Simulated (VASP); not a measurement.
# Lu2CdS4 (Fd-3m) in VASP: single point with r2SCAN

Aim: the single point of Lu2CdS4 with r2SCAN.

Program: VASP 6.6.1. These are calculated values, not measurements. Logs are shortened: lines on timing, memory, paths and dates and some standing lists are left out, and cuts for length are marked.

## 1. The cell of the first run

The structure is cubic, space group Fd-3m (No. 227). The conventional cell has a = 11.061 Å, b = 11.061 Å, c = 11.061 Å, α = 90.00°, β = 90.00°, γ = 90.00°. Within 3.5 Å of Lu (site symmetry -3m) lie 6 S at 2.68 Å. Cd (site symmetry -43m) has 4 S at 2.55 Å within 3.4 Å. Within 3.4 Å of S (site symmetry 3m) lie 1 Cd at 2.55 Å and 3 Lu at 2.68 Å.

## 2. Single point, r2SCAN

Contents of POSCAR:

```
Lu2CdS4
1.0
    0.0000000000      5.5304824900      5.5304824900
    5.5304824900      0.0000000000      5.5304824900
    5.5304824900      5.5304824900      0.0000000000
Lu Cd S
4 2 8
Direct
    0.6250000000      0.6250000000      0.6250000000
    0.1250000000      0.6250000000      0.6250000000
    0.6250000000      0.6250000000      0.1250000000
    0.6250000000      0.1250000000      0.6250000000
    0.0000000000      0.0000000000      0.0000000000
    0.2500000000      0.2500000000      0.2500000000
    0.3831714425      0.3831714425      0.3831714425
    0.3995143275      0.8668285575      0.8668285575
    0.3831714425      0.3831714425      0.8504856725
    0.8668285575      0.3995143275      0.8668285575
    0.8504856725      0.3831714425      0.3831714425
    0.8668285575      0.8668285575      0.8668285575
    0.3831714425      0.8504856725      0.3831714425
    0.8668285575      0.8668285575      0.3995143275
```

Contents of INCAR.step1:

```
PREC     = Accurate       # precision mode
ENCUT    = 520            # plane-wave cutoff, eV
ISMEAR   = -1             # smearing method
SIGMA    = 0.02           # smearing width, eV
LREAL    = False          # projectors in reciprocal space
LASPH    = True           # aspherical terms in the spheres
NELM     = 100            # most SCF steps
NBANDS   = 99             # bands
GGA      = PE             # functional
ALGO     = Normal         # electronic algorithm
EDIFF    = 1E-4           # SCF threshold, eV
LWAVE    = True           # write WAVECAR
LCHARG   = False          # write CHGCAR
KPAR     = 4
```

Contents of INCAR.step2:

```
PREC     = Accurate       # precision mode
ENCUT    = 520            # plane-wave cutoff, eV
EDIFF    = 1E-6           # SCF threshold, eV
ISMEAR   = -1             # smearing method
SIGMA    = 0.02           # smearing width, eV
LREAL    = False          # projectors in reciprocal space
LASPH    = True           # aspherical terms in the spheres
NELM     = 100            # most SCF steps
ALGO     = Normal         # electronic algorithm
ISIF     = 2              # what is computed and relaxed
LWAVE    = False          # write WAVECAR
LCHARG   = True           # write CHGCAR
METAGGA  = R2SCAN         # meta-GGA
LMIXTAU  = True         
LVHAR    = True         
NBANDS   = 99             # bands
ISTART   = 1            
KPAR     = 4
```

Contents of KPOINTS:

```
regular mesh
0
Gamma
  6 6 6
```

Potentials or basis: VASP PAW PBE potentials, release 64 (Lu, Cd, S).

Run with:

```bash
$ cat potpaw_PBE.64/Lu/POTCAR potpaw_PBE.64/Cd/POTCAR potpaw_PBE.64/S/POTCAR > POTCAR
$ cp INCAR.step1 INCAR
$ mpirun -np 4 vasp_std > vasp.out
$ cp INCAR.step2 INCAR
$ mpirun -np 4 vasp_std > vasp.out
```

OUTCAR:

```text
PREC = Accurate
   ENCUT = 520
   EDIFF = 1E-6
   ISMEAR = -1
   LREAL = False
   LASPH = True
   NELM = 100
   ISIF = 2
   METAGGA = R2SCAN
   ISTART = 1

 ion  position               nearest neighbor table
   1  0.625  0.625  0.625-   8 2.68   9 2.68  10 2.68  11 2.68  13 2.68  14 2.68
   2  0.125  0.625  0.625-   7 2.68   9 2.68  10 2.68  12 2.68  13 2.68  14 2.68
   3  0.625  0.625  0.125-   7 2.68   8 2.68  10 2.68  11 2.68  12 2.68  13 2.68
   4  0.625  0.125  0.625-   7 2.68   8 2.68   9 2.68  11 2.68  12 2.68  14 2.68
   5  0.000  0.000  0.000-   8 2.55  10 2.55  12 2.55  14 2.55
   6  0.250  0.250  0.250-   7 2.55   9 2.55  11 2.55  13 2.55
   7  0.383  0.383  0.383-   6 2.55   3 2.68   4 2.68   2 2.68
   8  0.400  0.867  0.867-   5 2.55   3 2.68   4 2.68   1 2.68
   9  0.383  0.383  0.850-   6 2.55   2 2.68   4 2.68   1 2.68
  10  0.867  0.400  0.867-   5 2.55   2 2.68   3 2.68   1 2.68
  11  0.850  0.383  0.383-   6 2.55   3 2.68   4 2.68   1 2.68
  12  0.867  0.867  0.867-   5 2.55   3 2.68   4 2.68   2 2.68
  13  0.383  0.850  0.383-   6 2.55   2 2.68   3 2.68   1 2.68
  14  0.867  0.867  0.400-   5 2.55   2 2.68   4 2.68   1 2.68

  LATTYP: Found a face centered cubic cell.
 ALAT       =    11.0609649800

  Lattice vectors:

 A1 = (   0.0000000000,   5.5304824900,   5.5304824900)
 A2 = (   5.5304824900,   0.0000000000,   5.5304824900)
 A3 = (   5.5304824900,   5.5304824900,   0.0000000000)

Analysis of symmetry for initial positions (statically):
=====================================================================
 Subroutine PRICEL returns:
 Original cell was already a primitive cell.

 Routine SETGRP: Setting up the symmetry group for a
 face centered cubic supercell.

 Subroutine GETGRP returns: Found 48 space group operations
 (whereof 24 operations were pure point group operations)
 out of a pool of 48 trial point group operations.

The static configuration has the point symmetry T_d .
 The point group associated with its full space group is O_h .

Analysis of symmetry for dynamics (positions and initial velocities):
=====================================================================
 Subroutine PRICEL returns:
 Original cell was already a primitive cell.

 Routine SETGRP: Setting up the symmetry group for a
 face centered cubic supercell.

 Subroutine GETGRP returns: Found 48 space group operations
 (whereof 24 operations were pure point group operations)
 out of a pool of 48 trial point group operations.

The dynamic configuration has the point symmetry T_d .
 The point group associated with its full space group is O_h .

 Subroutine INISYM returns: Found 48 space group operations
 (whereof 24 operations are pure point group operations),
 and found     1 'primitive' translations

----------------------------------------------------------------------------------------

                                     Primitive cell

  volume of cell :     338.3133

  direct lattice vectors                    reciprocal lattice vectors
     0.000000000  5.530482490  5.530482490    -0.090408025  0.090408025  0.090408025
     5.530482490  0.000000000  5.530482490     0.090408025 -0.090408025  0.090408025
     5.530482490  5.530482490  0.000000000     0.090408025  0.090408025 -0.090408025

  length of vectors
     7.821283344  7.821283344  7.821283344     0.156591293  0.156591293  0.156591293

  position of ions in fractional coordinates (direct lattice)
     0.625000000  0.625000000  0.625000000
     0.125000000  0.625000000  0.625000000
     0.625000000  0.625000000  0.125000000
     0.625000000  0.125000000  0.625000000
     0.000000000  0.000000000  0.000000000
     0.250000000  0.250000000  0.250000000
     0.383171443  0.383171443  0.383171443
     0.399514328  0.866828557  0.866828557
     0.383171443  0.383171443  0.850485672
     0.866828557  0.399514328  0.866828557
     0.850485672  0.383171443  0.383171443
     0.866828557  0.866828557  0.866828557
     0.383171443  0.850485672  0.383171443
     0.866828557  0.866828557  0.399514328

  ion indices of the primitive-cell ions
   primitive index   ion index
                 1           1
                 2           2
                 3           3
                 4           4
                 5           5
                 6           6
                 7           7
                 8           8
                 9           9
                10          10
                11          11
                12          12
                13          13
                14          14

----------------------------------------------------------------------------------------

 KPOINTS: regular mesh

Automatic generation of k-mesh.
 Grid dimensions read from file:
 generate k-points for:    6    6    6

 Generating k-lattice:

  Cartesian coordinates                     Fractional coordinates (reciprocal lattice)
    -0.015068004  0.015068004  0.015068004     0.166666667  0.000000000  0.000000000
     0.015068004 -0.015068004  0.015068004     0.000000000  0.166666667  0.000000000
     0.015068004  0.015068004 -0.015068004     0.000000000  0.000000000  0.166666667

  Length of vectors
     0.026098549  0.026098549  0.026098549

  Shift w.r.t. Gamma in fractional coordinates (k-lattice)
     0.000000000  0.000000000  0.000000000

 Subroutine IBZKPT returns following result:
 ===========================================

 Found     16 irreducible k-points:

 Following reciprocal coordinates:
            Coordinates               Weight
  0.000000  0.000000  0.000000      1.000000
  0.166667  0.000000  0.000000      8.000000
  0.333333  0.000000  0.000000      8.000000
  0.500000  0.000000  0.000000      4.000000
  0.166667  0.166667  0.000000      6.000000
  0.333333  0.166667  0.000000     24.000000
[... 8 lines left out ...]
 -0.333333  0.333333  0.166667     24.000000
 -0.333333  0.500000  0.166667     12.000000
   k-points           NKPTS =     16   k-points in BZ     NKDIM =     16   number of bands    NBANDS=     99
   number of dos      NEDOS =    301   number of ions     NIONS =     14
   total plane-waves  NPLWV = 216000
   dimension x,y,z NGX =    60 NGY =   60 NGZ =   60
   dimension x,y,z NGXF=   120 NGYF=  120 NGZF=  120
   ions per type =               4   2   8
   NGX,Y,Z   is equivalent  to a cutoff of  12.75, 12.75, 12.75 a.u.
   NGXF,Y,Z  is equivalent  to a cutoff of  25.51, 25.51, 25.51 a.u.
 SYSTEM =  unknown system
   PREC   = accura    normal or accurate (medium, high low for compatibility)
   ISTART =      1    job   : 0-new  1-cont  2-samecut
   ICHARG =      0    charge: 1-file 2-atom 10-const
   ISPIN  =      1    spin polarized calculation?
   LNONCOLLINEAR =      F non collinear calculations
   LSORBIT =      F    spin-orbit coupling
   LASPH  =      T    aspherical Exc in radial PAW
   ENCUT  =  520.0 eV  38.22 Ry    6.18 a.u.  14.54 14.54 14.54*2*pi/ulx,y,z
   NELM   =    100;   NELMIN=  2; NELMDL=  0     # of ELM steps
   EDIFF  = 0.1E-05   stopping-criterion for ELM
   LREAL  =      F    real-space projection
   EDIFFG = 0.1E-04   stopping-criterion for IOM
   NSW    =      0    number of steps for IOM
   IBRION =     -1    ionic relax: 0-MD 1-quasi-New 2-CG
   NFREE  =      0    steps in history (QN), initial steepest desc. (CG)
   ISIF   =      2    stress and relaxation
   ISYM   =      2    0-nonsym 1-usesym 2-fastsym
   POTIM  = 0.5000    time-step for ionic-motion
   TEBEG  =    0.0;   TEEND  =   0.0 temperature during run
   PSTRESS=    0.0 pullay stress
   NELECT =     172.0000    total number of electrons
   NUPDOWN=      -1.0000    fix difference up-down
   EMIN   =  10.00;   EMAX   =-10.00  energy-range for DOS
   EFERMI =   0.00;   METHOD = LEGACY
   ISMEAR =    -1;   SIGMA  =   0.02  broadening in eV -4-tet -1-fermi 0-gaus
   EFERMI_NEDOS =   21; number of points for ismear=-14 and -15
   IALGO  =     38    algorithm
   IMIX   =      4    mixing-type and parameters
     AMIX     =   0.40;   BMIX     =  1.00
     AMIX_MAG =   1.60;   BMIX_MAG =  1.00
  volume/ion in A,a.u.               =      24.17       163.08
  Fermi-wavevector in a.u.,A,eV,Ry     =   1.306606  2.469127 23.228126  1.707219
  Thomas-Fermi vector in A             =   2.437397
   LORBIT       =      0    0 simple, 1 ext, 2 COOP (PROOUT), +10 PAW based schemes
   METAGGA = R2SCAN    functional components
   LHFCALC =     F    Hartree Fock is set to
   AEXX    =    0.0000 exact exchange contribution
   IVDW    =     0    specifies the selected vdW correction
   LEPSILON=     F    determine dielectric tensor
   LRPA    =     F    only Hartree local field effects (RPA)
 non-spin polarized calculation
  energy-cutoff  :      520.00
  volume of cell :      338.31
 maximum number of plane-waves:      9185
 NGX is ok and might be reduce to    60
   NGX = 29   NGY = 29   NGZ = 29

 number of electron     171.9999976 magnetization

 Free energy of the ion-electron system (eV)
  ---------------------------------------------------
  ext. energy  EPLUGINS =         0.00000000
  ---------------------------------------------------
  free energy    TOTEN  =      -283.26489911 eV

  energy without entropy =     -283.26489911  energy(sigma->0) =     -283.26489911

 E-fermi :   2.0998     XC(G=0): -10.2112

 val. band max:        1.6013280172   @ k =   0.0000   0.0000   0.0000
 cond. band min:       3.1645684300   @ k =   0.0000   0.0000   0.0000
 fundamental gap:      1.5632404128
 Fermi energy:         2.0997933237

 k-point     1 :       0.0000    0.0000    0.0000
  band No.  band energies     occupation
      1     -54.9993      2.00000
      2     -54.9954      2.00000
      3     -54.9954      2.00000
      4     -54.9954      2.00000
      5     -25.1800      2.00000
      6     -25.0869      2.00000
[... 1605 lines left out ...]
     97       7.0104      0.00000
     98       7.0235      0.00000
 [bands above 98 left out]

------------------------ aborting loop because EDIFF is reached ----------------------------------------

  FORCE on cell =-STRESS in cart. coord.  units (eV):
  Direction    XX          YY          ZZ          XY          YZ          ZX
  --------------------------------------------------------------------------------------
  -------------------------------------------------------------------------------------
  Total        0.6918220      0.6918220      0.6918220     -0.0000000     -0.0000000     -0.0000000
  in kB        3.2763167      3.2763167      3.2763167     -0.0000000     -0.0000000     -0.0000000
  external PRESSURE =       3.2763167 kB  Pullay stress =       0.0000000 kB

 VOLUME and BASIS-vectors are now :
 -----------------------------------------------------------------------------
  energy-cutoff  :      520.00
  volume of cell :      338.31
      direct lattice vectors                 reciprocal lattice vectors
     0.000000000  5.530482490  5.530482490    -0.090408025  0.090408025  0.090408025
     5.530482490  0.000000000  5.530482490     0.090408025 -0.090408025  0.090408025
     5.530482490  5.530482490  0.000000000     0.090408025  0.090408025 -0.090408025

 POSITION                                       TOTAL-FORCE (eV/Angst)
 -----------------------------------------------------------------------------------
      6.91310      6.91310      6.91310        -0.000000     -0.000000     -0.000000
      6.91310      4.14786      4.14786        -0.000000     -0.000000     -0.000000
      4.14786      4.14786      6.91310        -0.000000     -0.000000     -0.000000
      4.14786      6.91310      4.14786        -0.000000     -0.000000     -0.000000
      0.00000      0.00000      0.00000        -0.000000     -0.000000     -0.000000
      2.76524      2.76524      2.76524        -0.000000     -0.000000     -0.000000
      4.23825      4.23825      4.23825        -0.007553     -0.007553     -0.007553
      9.58796      7.00349      7.00349         0.007553     -0.007553     -0.007553
      6.82272      6.82272      4.23825         0.007553      0.007553     -0.007553
      7.00349      9.58796      7.00349        -0.007553      0.007553     -0.007553
      4.23825      6.82272      6.82272        -0.007553      0.007553      0.007553
      9.58796      9.58796      9.58796         0.007553      0.007553      0.007553
      6.82272      4.23825      6.82272         0.007553     -0.007553      0.007553
      7.00349      7.00349      9.58796        -0.007553     -0.007553      0.007553
 -----------------------------------------------------------------------------------
    total drift:                                0.000000      0.000000      0.000000

  FREE ENERGIE OF THE ION-ELECTRON SYSTEM (eV)
  ---------------------------------------------------
  free  energy   TOTEN  =      -283.2648991135 eV

  energy  without entropy=     -283.2648991135  energy(sigma->0) =     -283.26489911
```

Wall time 25 min (4 MPI ranks of AMD EPYC 7R13 (Zen 3), shared host); peak memory 0.84 GiB.

What came out:

| Item | Value |
| --- | --- |
| Free energy | -283.2649 eV |
| Pressure | 0.3 GPa |
| Largest force | 0.013 eV/Å |
| Band gap on the k mesh | 1.56 eV, direct |

Forces in eV/Å, atoms in the order of the input:
```
Lu   0.000  0.000  0.000
Lu   0.000  0.000  0.000
Lu   0.000  0.000  0.000
Lu   0.000  0.000  0.000
Cd   0.000  0.000  0.000
Cd   0.000  0.000  0.000
S   -0.008 -0.008 -0.008
S    0.008 -0.008 -0.008
S    0.008  0.008 -0.008
S   -0.008  0.008 -0.008
S   -0.008  0.008  0.008
S    0.008  0.008  0.008
S    0.008 -0.008  0.008
S   -0.008 -0.008  0.008
```

Caveat: the PAW data sets were made with another functional, which shifts forces and pressure a little; spin-orbit coupling is left out, which moves the levels of the heavy elements. r2SCAN opens gaps a little over a GGA but as a rule still falls short of measured ones.
